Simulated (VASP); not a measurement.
# Sb2PdPt with optB88-vdW: from relaxation to properties, part 4 of 7

Wanted: the relaxed cell of Sb2PdPt and its properties. The cell is invented: it takes the structure of a Materials Project entry for Bi2PdPt (space group 164 there), with some of its atoms replaced by other elements, volume scaled by an estimate. It may not be a known or stable phase. The atoms of the start are displaced at random from the sites of a P-3m1 cell.

VASP 6.6.1; optB88-vdW; plane waves and PAW (Pt, Sb, Pd); invented cell.

So far. Step 4 (Single point with fields (optB88-vdW)): The pressure is 0.07 GPa and the largest force 0.001 eV/Å. Step 5 (Band structure (optB88-vdW)): There is no gap at this level.

## 6. Total and projected DOS (optB88-vdW)

A density of states needs more k-points than a total energy; ISMEAR = -5 takes tetrahedra, and LORBIT projects the states on the PAW spheres. The mesh is finer than in the run before.

Contents of INCAR:

```
SYSTEM = Sb2PdPt
PREC = Accurate
ENCUT = 400
EDIFF = 1E-06
NELM = 100
ISMEAR = -5
SIGMA = 0.05
LREAL = .FALSE.
ALGO = Normal
GGA = BO
AGGAC = 0
LUSE_VDW = .TRUE.
PARAM1 = 0.1833333333
PARAM2 = 0.22
LASPH = .TRUE.
NBANDS = 29
LORBIT = 11
LWAVE = .FALSE.
LCHARG = .FALSE.
KPAR = 2
NEDOS = 2001
```

Contents of POSCAR:

```
Sb2PdPt
1.0
    4.1569666400      0.0000000000      0.0000000000
   -2.0784833200      3.6000387100      0.0000000000
    0.0000000000      0.0000000000      5.7040739400
Pt Sb Pd
1 2 1
Direct
    0.0000000000      0.0000000000      0.0000000000
    0.3333333330      0.6666666670      0.7545235140
    0.6666666670      0.3333333330      0.2454764860
    0.0000000000      0.0000000000      0.5000000000
```

Contents of KPOINTS:

```
Automatic mesh
0
Gamma
9 9 6
0 0 0
```

PAW data sets: Pt, Sb and Pd (PBE family, release 64).

Started as:

```
$ mpirun -np 2 vasp_std
```

The log of the run:

```text
[... set-up lines as in an earlier step ...]
 entering main loop
       N       E                     dE             d eps       ncg     rms          rms(c)
DAV:   1     0.137434483330E+03    0.13743E+03   -0.10420E+04  3660   0.723E+02
DAV:   2    -0.692621277396E+01   -0.14436E+03   -0.13488E+03  4143   0.175E+02
DAV:   3    -0.119299987293E+02   -0.50038E+01   -0.49249E+01  4278   0.334E+01
DAV:   4    -0.119749405037E+02   -0.44942E-01   -0.44915E-01  4052   0.349E+00
DAV:   5    -0.119758178084E+02   -0.87730E-03   -0.87794E-03  4243   0.503E-01    0.955E+00
DAV:   6    -0.117265938418E+02    0.24922E+00   -0.10697E+00  3955   0.803E+00    0.524E+00
DAV:   7    -0.116490740831E+02    0.77520E-01   -0.26823E-01  3804   0.575E+00    0.307E+00
DAV:   8    -0.116187269590E+02    0.30347E-01   -0.10353E-01  4019   0.343E+00    0.787E-01
DAV:   9    -0.116138682668E+02    0.48587E-02   -0.32790E-02  3982   0.155E+00    0.279E-01
DAV:  10    -0.116137608910E+02    0.10738E-03   -0.10552E-03  4139   0.238E-01    0.173E-01
DAV:  11    -0.116137294779E+02    0.31413E-04   -0.51211E-04  3901   0.128E-01    0.277E-02
DAV:  12    -0.116137295055E+02   -0.27583E-07   -0.20060E-05  4202   0.366E-02    0.883E-03
DAV:  13    -0.116137280881E+02    0.14174E-05   -0.38779E-06  3986   0.117E-02    0.270E-03
DAV:  14    -0.116137288457E+02   -0.75756E-06   -0.21122E-07  2824   0.334E-03
   1 F= -.11613729E+02 E0= -.11613729E+02  d E =0.000000E+00
 -----------------------------------------------------------------------------
|                                                                             |
|           W    W    AA    RRRRR   N    N  II  N    N   GGGG   !!!           |
|           W    W   A  A   R    R  NN   N  II  NN   N  G    G  !!!           |
|           W    W  A    A  R    R  N N  N  II  N N  N  G       !!!           |
|           W WW W  AAAAAA  RRRRR   N  N N  II  N  N N  G  GGG   !            |
|           WW  WW  A    A  R   R   N   NN  II  N   NN  G    G                |
|           W    W  A    A  R    R  N    N  II  N    N   GGGG   !!!           |
|                                                                             |
|     Tetrahedron method does not include variations of the Fermi             |
|     occupations, so forces and stress will be inaccurate. We suggest        |
|     using a different smearing scheme ISMEAR = 1 or 2 for metals in         |
|     relaxations.                                                            |
|                                                                             |
 -----------------------------------------------------------------------------
```

Elapsed: 46 s, on 2 MPI ranks of Intel Xeon 6975P-C (Granite Rapids), shared host; peak memory 0.88 GiB.

Parts of OUTCAR (step 6):

```text
   k-points           NKPTS =     62   k-points in BZ     NKDIM =     62   number of bands    NBANDS=     29

   NELECT =      30.0000    total number of electrons

 E-fermi :   8.9198

 k-point     1 :       0.0000    0.0000    0.0000
  band No.  band energies     occupation
    ...
      9       5.7310      2.00000
     10       5.7310      2.00000
     11       6.7707      2.00000
     12       6.7707      2.00000
     13       9.0287      1.86829
     14       9.2848     -0.22708
     15       9.2848      0.00000
     16      11.1867      0.00000
     17      12.0052      0.00000
     18      12.2068      0.00000
    ...

Total vdW correction in eV:      5.6693832

  Total        0.1647178      0.1647178      0.0013670      0.0000000      0.0000000      0.0000000
  in kB        3.0915930      3.0915930      0.0256581      0.0000000      0.0000000      0.0000000
  external PRESSURE =       2.0696147 kB  Pullay stress =       0.0000000 kB

 POSITION                                       TOTAL-FORCE (eV/Angst)
 -----------------------------------------------------------------------------------
      0.00000      0.00000      0.00000        -0.000000      0.000000     -0.000000
     -0.00000      2.40003      4.30386         0.000000     -0.000000      0.125541
      2.07848      1.20001      1.40022        -0.000000      0.000000     -0.125541
      0.00000      0.00000      2.85204        -0.000000      0.000000     -0.000000
 -----------------------------------------------------------------------------------
    total drift:                                0.000000     -0.000000     -0.000000

  FREE ENERGIE OF THE ION-ELECTRON SYSTEM (eV)
  ---------------------------------------------------
  free  energy   TOTEN  =       -11.6137288457 eV

  energy  without entropy=      -11.6137288457  energy(sigma->0) =      -11.61372885

Total vdW correction in eV:      5.6693695

[... 6 parts as in an earlier step ...]

[... 10 further parts left out ...]
```

On this mesh force components of up to 0.13 eV/Å appear, so the relaxed positions are not converged with the sampling. With tetrahedra the forces and stress of a metal are not exact derivatives of the energy.

This step gave:

```yaml
irreducible_k_points: 62
free_energy_toten: -11.61 eV
fermi_energy: 8.920 eV
pressure: 0.2070 GPa
dos_at_the_fermi_level: 2.144 states/eV/cell
```

The density of states has structure finer than the step of the table below, so its rows give means over 1 eV, whole bins alone (the curve runs from -12.0 to 5.41 eV). Peaks (eV: height): total -3.9: 7.30, -3.5: 7.83, -2.9: 12.1, -2.3: 8.94; Pd d -4.5: 1.89, -3.5: 3.18, -2.9: 4.52, -2.3: 4.48; Pt d -4.5: 2.40, -3.9: 2.95, -2.9: 5.20, -2.3: 3.06; Sb p -5.1: 0.909, -4.5: 0.633, -3.9: 0.651, 2.8: 0.735; Pt p -9.8: 0.126, -5.2: 0.116, -3.6: 0.188, -2.9: 0.134.

States under -12.0 eV and over 5.4 eV are left out. Table of density of states by energy, zero at the Fermi level; means over each step; 7 of 10 lines; values in states/eV/cell:

```
energy (eV)    total     Pd d     Pt d     Sb p     Pt p     Pd p    Sb s
        -11    0.796  0.00542  0.00562  0.00708   0.0109  0.00997   0.362
        -10     2.68   0.0802    0.125   0.0115   0.0522   0.0430    1.41
         -9    0.374   0.0138   0.0206  0.00136  0.00769  0.00676   0.207
         -8        0        0        0        0        0        0       0
         -7  0.00227   2.6e-4   2.6e-4   3.2e-4   4.9e-6   8.4e-6  4.7e-5
         -6     1.53    0.170    0.193    0.243  0.00985   0.0300  0.0334
         -5     4.60    0.907     1.51    0.603   0.0645   0.0490  0.0323
         -4     5.59     1.84     1.88    0.480   0.0860   0.0761  0.0316
         -3     7.26     3.15     2.53    0.281   0.0952   0.0789  0.0310
         -2     3.81     1.68     1.21    0.187   0.0632   0.0525  0.0539
         -1     2.24    0.587    0.505    0.314   0.0868   0.0690  0.0793
          0     2.13    0.438    0.407    0.388   0.0958   0.0626   0.121
          1     1.50    0.196    0.235    0.353   0.0623   0.0591  0.0805
          2     2.04    0.215    0.298    0.546   0.0588   0.0719  0.0788
          3     1.57    0.144    0.208    0.481   0.0268   0.0350  0.0339
          4     1.42   0.0803   0.0819    0.219   0.0473   0.0380  0.0396
```

Force by atom:

```
atom  x (eV/Å)  y (eV/Å)  z (eV/Å)   size
 Pt1     0.000     0.000     0.000  0.000
 Sb2     0.000     0.000     0.126  0.126
 Sb3     0.000     0.000    -0.126  0.126
 Pd4     0.000     0.000     0.000  0.000
```

The finer mesh and the other smearing move the Fermi level by -0.02 eV from the 6×6×4 run, a small shift, which tests the Fermi level alone. Of the states within 0.3 eV of the Fermi level, the largest shares in the PAW spheres are Pd d 21 %, Pt d 19 % and Sb p 18 %. The rest lies in smaller channels or between the spheres.

(Continued in part 5 of 7.)

[Lines on the potential files, build, host, timing and source positions are cut from VASP's logs without a mark.]

[Logs are printed without paths, hosts, clocks, repeated set-up lines and the standing remarks that a program may print on its own settings, such as how far it seeks lower states.]

[Hosts, paths, dates, database ids (printed as entryN), source tags and the programs' standing remarks are cut or masked in the printed files.]

[A measured line is paired with the nearest computed mode of its activity, which favours agreement.]

[In band tables of VASP the shares of atoms and orbitals are scaled to a sum of 1 inside the atoms' spheres.]
